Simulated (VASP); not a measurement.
# BaCoO3 (P6_3/mmc) in VASP: further runs

Runs on BaCoO3. Level: PBEsol. Tasks: single point.

Program: VASP 6.6.1. These are calculated values, not measurements. Logs are shortened: lines on timing, memory, paths and dates and some standing lists are left out, and cuts for length are marked.

## Step 1: The cell of the first run

The structure is hexagonal, space group P6_3/mmc (No. 194). Conventional cell: a = 5.590 Å, b = 5.590 Å, c = 4.820 Å, α = 90.00°, β = 90.00°, γ = 120.00°. Ba (site symmetry -6m2) has 12 O at 2.79 to 2.90 Å and 6 Co at 3.45 Å within 3.7 Å. Co (site symmetry -3m) has 6 O at 2.01 Å and 2 Co at 2.41 Å within 2.7 Å. O (site symmetry mm2) has 2 Co at 2.01 Å and 8 O at 2.79 to 2.90 Å and 4 Ba at 2.79 to 2.90 Å within 3.0 Å.

## Step 2: Single point, PBEsol, collinear spin, ferromagnetic start

INCAR

```
SYSTEM = BaCoO3
PREC = Accurate ; ENCUT = 520
EDIFF = 1E-7 ; ISMEAR = -1
SIGMA = 0.05 ; LREAL = .FALSE.
LASPH = .TRUE. ; NELM = 150
ALGO = Normal ; ISIF = 2
LWAVE = .FALSE. ; LCHARG = .FALSE.
ISPIN = 2 ; MAGMOM = 0 0 2.5 2.5 0 0 0 0 0 0
LORBIT = 11 ; NUPDOWN = 5.0
LMAXMIX = 4 ; GGA = PS
NBANDS = 52
```

KPOINTS

```
Automatic mesh
0
G
  5 5 5
  0 0 0
```

POSCAR

```
BaCoO3
1.0
    5.5900000000      0.0000000000      0.0000000000
   -2.7950000000      4.8410820072      0.0000000000
    0.0000000000      0.0000000000      4.8200000000
Ba Co O
2 2 6
Direct
    0.6666666667      0.3333333333      0.7500000000
    0.3333333333      0.6666666667      0.2500000000
    0.0000000000      0.0000000000      0.5000000000
    0.0000000000      0.0000000000      0.0000000000
    0.6666599999      0.8333300000      0.7500000000
    0.8333300000      0.1666700000      0.2500000000
    0.1666700000      0.3333400001      0.7500000000
    0.3333400001      0.1666700000      0.2500000000
    0.1666700000      0.8333300000      0.7500000000
    0.8333300000      0.6666599999      0.2500000000
```

Potentials or basis: VASP PAW PBE potentials, release 64 (Ba_sv, Co, O).

Started as:

```sh
$ cat potpaw_PBE.64/Ba_sv/POTCAR potpaw_PBE.64/Co/POTCAR potpaw_PBE.64/O/POTCAR > POTCAR
$ mpirun -np 1 vasp_std > vasp.out
```

OUTCAR:

```text
SYSTEM = BaCoO3
   PREC = Accurate
   ENCUT = 520
   EDIFF = 1E-7
   ISMEAR = -1
   LREAL = .FALSE.
   LASPH = .TRUE.
   NELM = 150
   ISIF = 2
   ISPIN = 2
   LORBIT = 11
   NUPDOWN = 5.0
   GGA = PS

 ion  position               nearest neighbor table
   1  0.667  0.333  0.750-   7 2.79   5 2.79   9 2.80   9 2.80   7 2.80   5 2.80   6 2.90   6 2.90
                             8 2.90   8 2.90  10 2.90  10 2.90   3 3.45   4 3.45   3 3.45   4 3.45
   2  0.333  0.667  0.250-  10 2.79   8 2.79   6 2.80   6 2.80  10 2.80   8 2.80   9 2.90   9 2.90
                             5 2.90   5 2.90   7 2.90   7 2.90   3 3.45   4 3.45   3 3.45   4 3.45
   3  0.000  0.000  0.500-   6 2.01   9 2.01   8 2.01   5 2.01   7 2.01  10 2.01   4 2.41   4 2.41
                             1 3.45   2 3.45   1 3.45   2 3.45   1 3.45   2 3.45
   4  0.000  0.000  0.000-   6 2.01   9 2.01   8 2.01   5 2.01   7 2.01  10 2.01   3 2.41   3 2.41
                             1 3.45   2 3.45   1 3.45   2 3.45   1 3.45   2 3.45
   5  0.667  0.833  0.750-   3 2.01   4 2.01   1 2.79   1 2.80   2 2.90   2 2.90
   6  0.833  0.167  0.250-   3 2.01   4 2.01   2 2.80   2 2.80   1 2.90   1 2.90
   7  0.167  0.333  0.750-   3 2.01   4 2.01   1 2.79   1 2.80   2 2.90   2 2.90
   8  0.333  0.167  0.250-   3 2.01   4 2.01   2 2.79   2 2.80   1 2.90   1 2.90
   9  0.167  0.833  0.750-   3 2.01   4 2.01   1 2.80   1 2.80   2 2.90   2 2.90
  10  0.833  0.667  0.250-   3 2.01   4 2.01   2 2.79   2 2.80   1 2.90   1 2.90

  LATTYP: Found a hexagonal cell.
 ALAT       =     5.5900000000
 C/A-ratio  =     0.8622540250

  Lattice vectors:

 A1 = (   5.5900000000,   0.0000000000,   0.0000000000)
 A2 = (  -2.7950000000,   4.8410820072,   0.0000000000)
 A3 = (   0.0000000000,   0.0000000000,   4.8200000000)

Analysis of symmetry for initial positions (statically):
=====================================================================
 Subroutine PRICEL returns:
 Original cell was already a primitive cell.

 Routine SETGRP: Setting up the symmetry group for a
 hexagonal supercell.

 Subroutine GETGRP returns: Found 24 space group operations
 (whereof 12 operations were pure point group operations)
 out of a pool of 24 trial point group operations.

The static configuration has the point symmetry D_3d.
 The point group associated with its full space group is D_6h.

Analysis of symmetry for dynamics (positions and initial velocities):
=====================================================================
 Subroutine PRICEL returns:
 Original cell was already a primitive cell.

 Routine SETGRP: Setting up the symmetry group for a
 hexagonal supercell.

 Subroutine GETGRP returns: Found 24 space group operations
 (whereof 12 operations were pure point group operations)
 out of a pool of 24 trial point group operations.

The dynamic configuration has the point symmetry D_3d.
 The point group associated with its full space group is D_6h.

Analysis of structural, dynamic, and magnetic symmetry:
=====================================================================
 Subroutine PRICEL returns:
 Original cell was already a primitive cell.

 Routine SETGRP: Setting up the symmetry group for a
 hexagonal supercell.

 Subroutine GETGRP returns: Found 24 space group operations
 (whereof 12 operations were pure point group operations)
 out of a pool of 24 trial point group operations.

The overall configuration has the point symmetry D_3d.
 The point group associated with its full space group is D_6h.

 Subroutine INISYM returns: Found 24 space group operations
 (whereof 12 operations are pure point group operations),
 and found     1 'primitive' translations

----------------------------------------------------------------------------------------

                                     Primitive cell

  volume of cell :     130.4371

  direct lattice vectors                    reciprocal lattice vectors
     5.590000000  0.000000000  0.000000000     0.178890877  0.103282696  0.000000000
    -2.795000000  4.841082007  0.000000000     0.000000000  0.206565391  0.000000000
     0.000000000  0.000000000  4.820000000     0.000000000  0.000000000  0.207468880

  length of vectors
     5.590000000  5.590000000  4.820000000     0.206565391  0.206565391  0.207468880

  position of ions in fractional coordinates (direct lattice)
     0.666666667  0.333333333  0.750000000
     0.333333333  0.666666667  0.250000000
     0.000000000  0.000000000  0.500000000
     0.000000000  0.000000000  0.000000000
[... 78 lines left out ...]
   LASPH  =      T    aspherical Exc in radial PAW
   ENCUT  =  520.0 eV  38.22 Ry    6.18 a.u.  10.39 10.39  8.96*2*pi/ulx,y,z
   NELM   =    150;   NELMIN=  2; NELMDL= -5     # of ELM steps
   EDIFF  = 0.1E-06   stopping-criterion for ELM
   LREAL  =      F    real-space projection
   EDIFFG = 0.1E-05   stopping-criterion for IOM
   NSW    =      0    number of steps for IOM
   IBRION =     -1    ionic relax: 0-MD 1-quasi-New 2-CG
   NFREE  =      0    steps in history (QN), initial steepest desc. (CG)
   ISIF   =      2    stress and relaxation
   ISYM   =      2    0-nonsym 1-usesym 2-fastsym
   POTIM  = 0.5000    time-step for ionic-motion
   TEBEG  =    0.0;   TEEND  =   0.0 temperature during run
   PSTRESS=    0.0 pullay stress
   NELECT =      74.0000    total number of electrons
   NUPDOWN=       5.0000    fix difference up-down
   EMIN   =  10.00;   EMAX   =-10.00  energy-range for DOS
   EFERMI =   0.00;   METHOD = LEGACY
   ISMEAR =    -1;   SIGMA  =   0.05  broadening in eV -4-tet -1-fermi 0-gaus
   EFERMI_NEDOS =   21; number of points for ismear=-14 and -15
   IALGO  =     38    algorithm
   IMIX   =      4    mixing-type and parameters
     AMIX     =   0.40;   BMIX     =  1.00
     AMIX_MAG =   1.60;   BMIX_MAG =  1.00
  volume/ion in A,a.u.               =      13.04        88.02
  Fermi-wavevector in a.u.,A,eV,Ry     =   1.355247  2.561045 24.989728  1.836693
  Thomas-Fermi vector in A             =   2.482350
   LORBIT       =     11    0 simple, 1 ext, 2 COOP (PROOUT), +10 PAW based schemes
   GGA     = PS    functional components
   LHFCALC =     F    Hartree Fock is set to
   AEXX    =    0.0000 exact exchange contribution
   IVDW    =     0    specifies the selected vdW correction
   LEPSILON=     F    determine dielectric tensor
   LRPA    =     F    only Hartree local field effects (RPA)
 spin polarized calculation
  energy-cutoff  :      520.00
  volume of cell :      130.44
 maximum number of plane-waves:      3540
 NGX is ok and might be reduce to    42
   NGX = 21   NGY = 21   NGZ = 17

 number of electron      73.9999977 magnetization       4.9999999

 Free energy of the ion-electron system (eV)
  ---------------------------------------------------
  ext. energy  EPLUGINS =         0.00000000
  ---------------------------------------------------
  free energy    TOTEN  =       -67.22296251 eV

  energy without entropy =      -67.15014928  energy(sigma->0) =      -67.18655590

 E-fermi :   3.1714     XC(G=0): -11.2781

 val. band max:        3.7357909816   @ k =   0.4000  -0.0000   0.0000
 cond. band min:       3.2181980999   @ k =   0.2000   0.2000   0.4000
 fundamental gap:     -0.5175928817
 Fermi energy:         3.7393594070

 spin component 1

 k-point     1 :       0.0000    0.0000    0.0000
  band No.  band energies     occupation
      1     -21.9568      1.00000
      2     -21.7152      1.00000
      3     -14.5753      1.00000
      4     -13.7630      1.00000
      5     -13.6464      1.00000
      6     -13.6464      1.00000
[... 769 lines left out ...]
     48      11.3096      0.00000
     49      11.7852      0.00000
 Fermi energy:         3.1714027204

 spin component 2

 k-point     1 :       0.0000    0.0000    0.0000
  band No.  band energies     occupation
      1     -21.9371      1.00000
      2     -21.7012      1.00000
      3     -14.2624      1.00000
      4     -13.4250      1.00000
      5     -13.3055      1.00000
      6     -13.3055      1.00000
[... 769 lines left out ...]
     48      11.3947      0.00000
     49      11.9271      0.00000
 [bands above 49 left out]

------------------------ aborting loop because EDIFF is reached ----------------------------------------

  FORCE on cell =-STRESS in cart. coord.  units (eV):
  Direction    XX          YY          ZZ          XY          YZ          ZX
  --------------------------------------------------------------------------------------
  -------------------------------------------------------------------------------------
  Total       -6.8585093     -6.8585093     -7.4687990      0.0000000      0.0000000     -0.0000000
  in kB      -84.2440093    -84.2440093    -91.7402819      0.0000000      0.0000000     -0.0000000
  external PRESSURE =     -86.7427668 kB  Pullay stress =       0.0000000 kB

 VOLUME and BASIS-vectors are now :
 -----------------------------------------------------------------------------
  energy-cutoff  :      520.00
  volume of cell :      130.44
      direct lattice vectors                 reciprocal lattice vectors
     5.590000000  0.000000000  0.000000000     0.178890877  0.103282696  0.000000000
    -2.795000000  4.841082007  0.000000000     0.000000000  0.206565391  0.000000000
     0.000000000  0.000000000  4.820000000     0.000000000  0.000000000  0.207468880

 POSITION                                       TOTAL-FORCE (eV/Angst)
 -----------------------------------------------------------------------------------
      2.79500      1.61369      3.61500        -0.000000      0.000000      0.000000
     -0.00000      3.22739      1.20500        -0.000000      0.000000      0.000000
      0.00000      0.00000      2.41000         0.000000      0.000000      0.000000
      0.00000      0.00000      0.00000        -0.000000      0.000000      0.000000
      1.39747      4.03422      3.61500         1.982365      1.144519      0.000000
      4.19247      0.80686      1.20500         1.982365     -1.144519     -0.000000
     -0.00000      1.61373      3.61500         0.000000     -2.289038      0.000000
      1.39753      0.80686      1.20500        -1.982365     -1.144519      0.000000
     -1.39747      4.03422      3.61500        -1.982365      1.144519      0.000000
      2.79500      3.22736      1.20500         0.000000      2.289038      0.000000
 -----------------------------------------------------------------------------------
    total drift:                               -0.000000      0.000000      0.000000

  FREE ENERGIE OF THE ION-ELECTRON SYSTEM (eV)
  ---------------------------------------------------
  free  energy   TOTEN  =       -67.2229625125 eV

  energy  without entropy=      -67.1501492819  energy(sigma->0) =      -67.18655590

 total charge

# of ion       s       p       d       tot
------------------------------------------
    1        1.999   5.620   0.287   7.906
    2        1.999   5.620   0.287   7.906
    3        0.402   0.583   7.076   8.061
    4        0.402   0.583   7.076   8.061
    5        1.575   3.305   0.000   4.880
    6        1.575   3.305   0.000   4.880
    7        1.575   3.305   0.000   4.880
    8        1.575   3.305   0.000   4.880
    9        1.575   3.305   0.000   4.880
   10        1.575   3.305   0.000   4.880
--------------------------------------------------
tot         14.253  32.239  14.726  61.218

 magnetization (x)

# of ion       s       p       d       tot
------------------------------------------
    1        0.001   0.011   0.008   0.021
    2        0.001   0.011   0.008   0.021
    3        0.001   0.000   1.772   1.773
    4        0.001   0.000   1.772   1.773
    5        0.005   0.183   0.000   0.188
    6        0.005   0.183   0.000   0.188
    7        0.005   0.183   0.000   0.188
    8        0.005   0.183   0.000   0.188
    9        0.005   0.183   0.000   0.188
   10        0.005   0.183   0.000   0.188
--------------------------------------------------
tot          0.037   1.120   3.559   4.716
```

Run time: 2.4 min. Hardware: 1 thread of AMD EPYC 9R45 (Zen 5), shared host; peak memory 0.35 GiB.

What came out:

| Quantity | Value |
| --- | --- |
| Free energy | -67.2230 eV |
| Pressure | -8.7 GPa |
| Largest force | 2.289 eV/Å |
| Net moment | 5.00 μB per cell |
| Site moments | Ba +0.02; Co +1.77; O +0.19 μB |
| Valence electrons inside the program's atomic spheres | Ba 7.91; Co 8.06; O 4.88 |

Forces on the atoms (eV/Å):
```
Ba   0.000  0.000  0.000
Ba   0.000  0.000  0.000
Co   0.000  0.000  0.000
Co   0.000  0.000  0.000
O    1.982  1.145  0.000
O    1.982 -1.145  0.000
O    0.000 -2.289  0.000
O   -1.982 -1.145  0.000
O   -1.982  1.145  0.000
O    0.000  2.289  0.000
```

Stress tensor (GPa, compression positive):
```
-8.42  0.00  0.00
 0.00 -8.42  0.00
 0.00  0.00 -9.17
```

Caveat: the cell stands under tension; the PAW data sets were made with another functional, which shifts forces and pressure a little; spin-orbit coupling is left out, which moves the levels of the heavy elements; the total moment is fixed, so each spin has its own Fermi level.

## Step 3: Single point, PBEsol, collinear spin, ferromagnetic start

INCAR

```
SYSTEM = BaCoO3
PREC = Accurate
ENCUT = 520
EDIFF = 1E-7
ISMEAR = -1
SIGMA = 0.05
LREAL = .FALSE.
LASPH = .TRUE.
NELM = 150
ALGO = Normal
ISIF = 2
LWAVE = .FALSE.
LCHARG = .FALSE.
ISPIN = 2
MAGMOM = 0 0 3 3 0 0 0 0 0 0
LORBIT = 11
NUPDOWN = 6.0
LMAXMIX = 4
GGA = PS
NBANDS = 52
```

KPOINTS is that of step 2.

POSCAR is that of step 2.

Potentials or basis: VASP PAW PBE potentials, release 64 (Ba_sv, Co, O).

Started as:

```sh
$ cat potpaw_PBE.64/Ba_sv/POTCAR potpaw_PBE.64/Co/POTCAR potpaw_PBE.64/O/POTCAR > POTCAR
$ mpirun -np 1 vasp_std > vasp.out
```

Run time: 2.4 min. Hardware: 1 thread of AMD EPYC 9R45 (Zen 5), shared host; peak memory 0.35 GiB.

The run converged. Its results:

```yaml
Free_energy: -66.9224 eV
Pressure: -7.1 GPa
Largest_force: 2.035 eV/Å
Net_moment: 6.00 μB per cell
Site_moments: Ba +0.03; Co +2.05; O +0.25 μB
Valence_electrons_inside_the_program's_atomic_spheres: Ba 7.91; Co 8.05; O 4.88
```

Forces in eV/Å, atoms in the order of the input:
```
Ba   0.000  0.000  0.000
Ba   0.000  0.000  0.000
Co   0.000  0.000  0.000
Co   0.000  0.000  0.000
O    1.763  1.018  0.000
O    1.763 -1.018  0.000
O    0.000 -2.035  0.000
O   -1.763 -1.018  0.000
O   -1.763  1.018  0.000
O    0.000  2.035  0.000
```

Stress tensor (GPa, compression positive):
```
-6.86  0.00  0.00
 0.00 -6.86  0.00
 0.00  0.00 -7.68
```

Caveat: the cell stands under tension; the PAW data sets were made with another functional, which shifts forces and pressure a little; spin-orbit coupling is left out, which moves the levels of the heavy elements; the total moment is fixed, so each spin has its own Fermi level.

[end of part 1 of 2]
